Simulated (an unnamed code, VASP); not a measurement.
# Cross-check of ZnS between VASP and the unnamed code, part 2 of 2

Wanted: the spread between two codes on one cell, functional and k mesh. The structure shown is the end of the unnamed-code relaxation below.

VASP 6.6.1 and the unnamed code.

So far. Step 3 (VASP: single point, PBE, pair 1): The run ends at a pressure of 1.41 GPa.

**6. VASP: single point, PBE, pair 2 (continued)**

Level of this step: PBE; plane waves and PAW (S, Zn) (VASP).

Numbers of over 12 decimals in the logs are rounded to 6 here.

Parts of OUTCAR (step 6):

```text
  Total        0.7479369      0.7479369      0.0433801      0.0000000      0.0000000     -0.0000000
  in kB       30.5454000     30.5454000      1.7716251      0.0000000      0.0000000     -0.0000000
  external PRESSURE =      20.9541417 kB  Pullay stress =       0.0000000 kB

 POSITION                                       TOTAL-FORCE (eV/Angst)
 -----------------------------------------------------------------------------------
      0.00000      0.00000      0.00000         0.000000      0.000000      0.000000
      3.96026      3.96026      4.22110        -0.000000     -0.000000     -0.000000
 -----------------------------------------------------------------------------------
    total drift:                               -0.000000     -0.000000      0.000002

  FREE ENERGIE OF THE ION-ELECTRON SYSTEM (eV)
  ---------------------------------------------------
  free  energy   TOTEN  =        -6.8300059598 eV

  energy  without entropy=       -6.8300059598  energy(sigma->0) =       -6.83000596

[... 1 part as in an earlier step ...]

[... 2 further parts left out ...]
[key lines of the parts left out:]
E-fermi :   3.2585
```

The run ends at a pressure of 2.10 GPa.

**7. Side by side**

Compared:

```
              quantity  unnamed  VASP  difference
        pressure (GPa)    1.94   2.10       -0.16
gap on the k mesh (eV)   2.030  2.040      -0.010
```

A gap on the mesh is an upper bound, since the band edges may lie between its points.

**8. The unnamed code: relaxation, PBE**

This run makes the geometry at which the two programs are then compared. The cell compared in this pair holds 39.98 Å³, against 39.23 Å³ for the pair before.

The structure compared here is the end of the unnamed-code relaxation.

The input, input.yaml:

```yaml
crystal:
  lattice:
    - [0.0, 2.6946125499, 2.7218308585]
    - [2.6946125499, 0.0, 2.7218308585]
    - [2.6946125499, 2.6946125499, 0.0]
  atoms:
    - { symbol: S, position: [0.0, 0.0, 0.0] }
    - { symbol: Zn, position: [0.75, 0.75, 0.75] }
  conventional_axes: [[-1, 1, 1], [1, -1, 1], [1, 1, -1]]
kpoints:
  mp_grid: { grid: [12, 12, 12] }
hamiltonian:
  xc: pbe
  pseudopotentials: { kind: paw, paw: { folder: soft_1 } }
scf:
  occupations: { method: fixed }
output:
  forces: true
  stress: true
  eigenvalues: true
relax:
  adjacent_minimum: "off"
  f_tol: 0.001
  max_steps: 60
  cell: { stress_tol: 0.01, fix: [a, b, gamma] }
```

Command:

```console
> dft run input.yaml --threads 4 --pin off --max-ram 10240MiB --backend cpu --events-out ev --progress --plain --runs-dir out
```

Output:

```text
[...]
Crystal: 2 atoms, lattice volume = 39.526 Å³
Basis set: ecut = 420 eV, 749 PW (Γ), exchange–correlation on 54×54×54 points (8 copies of the dense FFT grid, shifted against one another)
Bands: 13, of which v1, the nominal top of the filled ones, is band 9 counted from 1 (8 counted from 0)
Symmetry: 8 space group operations
[...]
k-points: 163 of 1728 (time reversal used)
[...]
k-point 162: bands = [... 5 lower, -0.0123, 1.0107, 3.5017, 3.5017, 9.1081, 9.8027, 16.2985, 17.4776]
--- Relaxed structure (3 steps of the walk, 3 accepted, 1 SCFs on fresh bases) ---
[...]
cell:  # Å, volume = 39.9757 Å³
    - [-8.59286580450256e-19, 2.6946125499, 2.752790]
    - [2.6946125499, 0, 2.752790]
    - [2.6946125499, 2.6946125499, -8.506937146410154e-19]
  atoms:
    - { symbol: S, position: [0, 0, 0] }
    - { symbol: Zn, position: [0.750000, 0.750000, 0.750000] }
[key lines of the parts left out:]
SCF converged after 8 iterations
Free energy (F): -4222.733879 eV
Fermi energy:    5.626536 eV
P = ⅓ Tr σ = 0.6126 GPa (6.126 kbar)
```

It took 12 s on 4 threads of Arm Neoverse V1, shared host; peak memory 0.43 GiB.

**9. VASP: single point, PBE, pair 3**

The same cell, functional and mesh now go to VASP, with its own data sets.

The input, INCAR:

```
SYSTEM = ZnS
PREC = Accurate
ENCUT = 500
EDIFF = 1E-06
NELM = 120
ISMEAR = 0
SIGMA = 0.01
LREAL = .FALSE.
ALGO = Normal
GGA = PE
NBANDS = 15
LORBIT = 11
LWAVE = .FALSE.
LCHARG = .FALSE.
ISIF = 2
LASPH = .TRUE.
GGA_COMPAT = .FALSE.
EFERMI = MIDGAP
KPAR = 2
```

The input, POSCAR:

```
ZnS
1.0
    0.0000000000      2.6946125499      2.7527899203
    2.6946125499      0.0000000000      2.7527899203
    2.6946125499      2.6946125499      0.0000000000
S Zn
1 1
Direct
    0.0000000000      0.0000000000      0.0000000000
    0.7500000000      0.7500000000      0.7500000000
```

The input, KPOINTS:

```
Automatic mesh
0
Gamma
12 12 12
0 0 0
```

Potentials, in the order of the species: S and Zn (PBE family, release 64).

Command:

```console
> mpirun -np 2 vasp_std
```

Output:

```text
[... set-up lines as in an earlier step ...]
 entering main loop
       N       E                     dE             d eps       ncg     rms          rms(c)
DAV:   1     0.818213086278E+02    0.81821E+02   -0.84487E+03  4890   0.137E+03
DAV:   2    -0.191672308457E+01   -0.83738E+02   -0.78513E+02  5499   0.261E+02
DAV:   3    -0.722239523847E+01   -0.53057E+01   -0.52784E+01  6171   0.630E+01
DAV:   4    -0.727641477916E+01   -0.54020E-01   -0.54002E-01  5849   0.669E+00
[...]
DAV:  10    -0.684975513817E+01   -0.16738E-03   -0.19751E-04  5682   0.141E-01    0.486E-02
DAV:  11    -0.684975201303E+01    0.31251E-05   -0.32070E-05  6234   0.880E-02    0.631E-03
DAV:  12    -0.684975287489E+01   -0.86186E-06   -0.38004E-06  5723   0.230E-02
   1 F= -.68497529E+01 E0= -.68497529E+01  d E =0.000000E+00
```

OUTCAR, selected parts (step 9):

```text
  Total        0.2643278      0.2643278      0.0400867      0.0000000      0.0000000      0.0000000
  in kB       10.5939461     10.5939461      1.6066269      0.0000000      0.0000000      0.0000000
  external PRESSURE =       7.5981730 kB  Pullay stress =       0.0000000 kB

 POSITION                                       TOTAL-FORCE (eV/Angst)
 -----------------------------------------------------------------------------------
      0.00000      0.00000      0.00000         0.000000      0.000000      0.000000
      4.04192      4.04192      4.12918        -0.000000     -0.000000     -0.000000
 -----------------------------------------------------------------------------------
    total drift:                               -0.000000     -0.000000      0.000001

  FREE ENERGIE OF THE ION-ELECTRON SYSTEM (eV)
  ---------------------------------------------------
  free  energy   TOTEN  =        -6.8497528749 eV

  energy  without entropy=       -6.8497528749  energy(sigma->0) =       -6.84975287

[... 1 part as in an earlier step ...]

[... 2 further parts left out ...]
[key lines of the parts left out:]
E-fermi :   3.0249
```

The run ends at a pressure of 0.76 GPa.

**10. Comparison**

The two programs side by side:

| quantity | unnamed code | VASP | difference |
| --- | --- | --- | --- |
| pressure (GPa) | 0.61 | 0.76 | -0.15 |
| gap on the k mesh (eV) | 2.021 | 2.029 | -0.008 |

A gap on the mesh is an upper bound, since the band edges may lie between its points.

**11. Summary of results**

```json
{
  "difference in gap on the k mesh (single point, PBE, pair 1)": "-0.0087 eV",
  "difference in gap on the k mesh (single point, PBE, pair 2)": "-0.0095 eV",
  "difference in gap on the k mesh (single point, PBE, pair 3)": "-0.0081 eV"
}
```

In words: The difference in gap on the k mesh is -0.0095 eV (single point, PBE, pair 2), within the 0.08 eV picked in this series as the mark of a large difference. 5 further pairs of this series are not shown here. How closely two codes agree says nothing of how well the functional describes the real material.

[Lines on the potential files, build, host, timing and source positions are cut from VASP's logs without a mark.]

[Logs are printed without paths, hosts, clocks, repeated set-up lines and the standing remarks that a program may print on its own settings, such as how far it seeks lower states.]

[Hosts, paths, dates, database ids (printed as entryN), source tags and the programs' standing remarks are cut or masked in the printed files.]

[VASP runs that did not converge can be left out without a line of their own.]
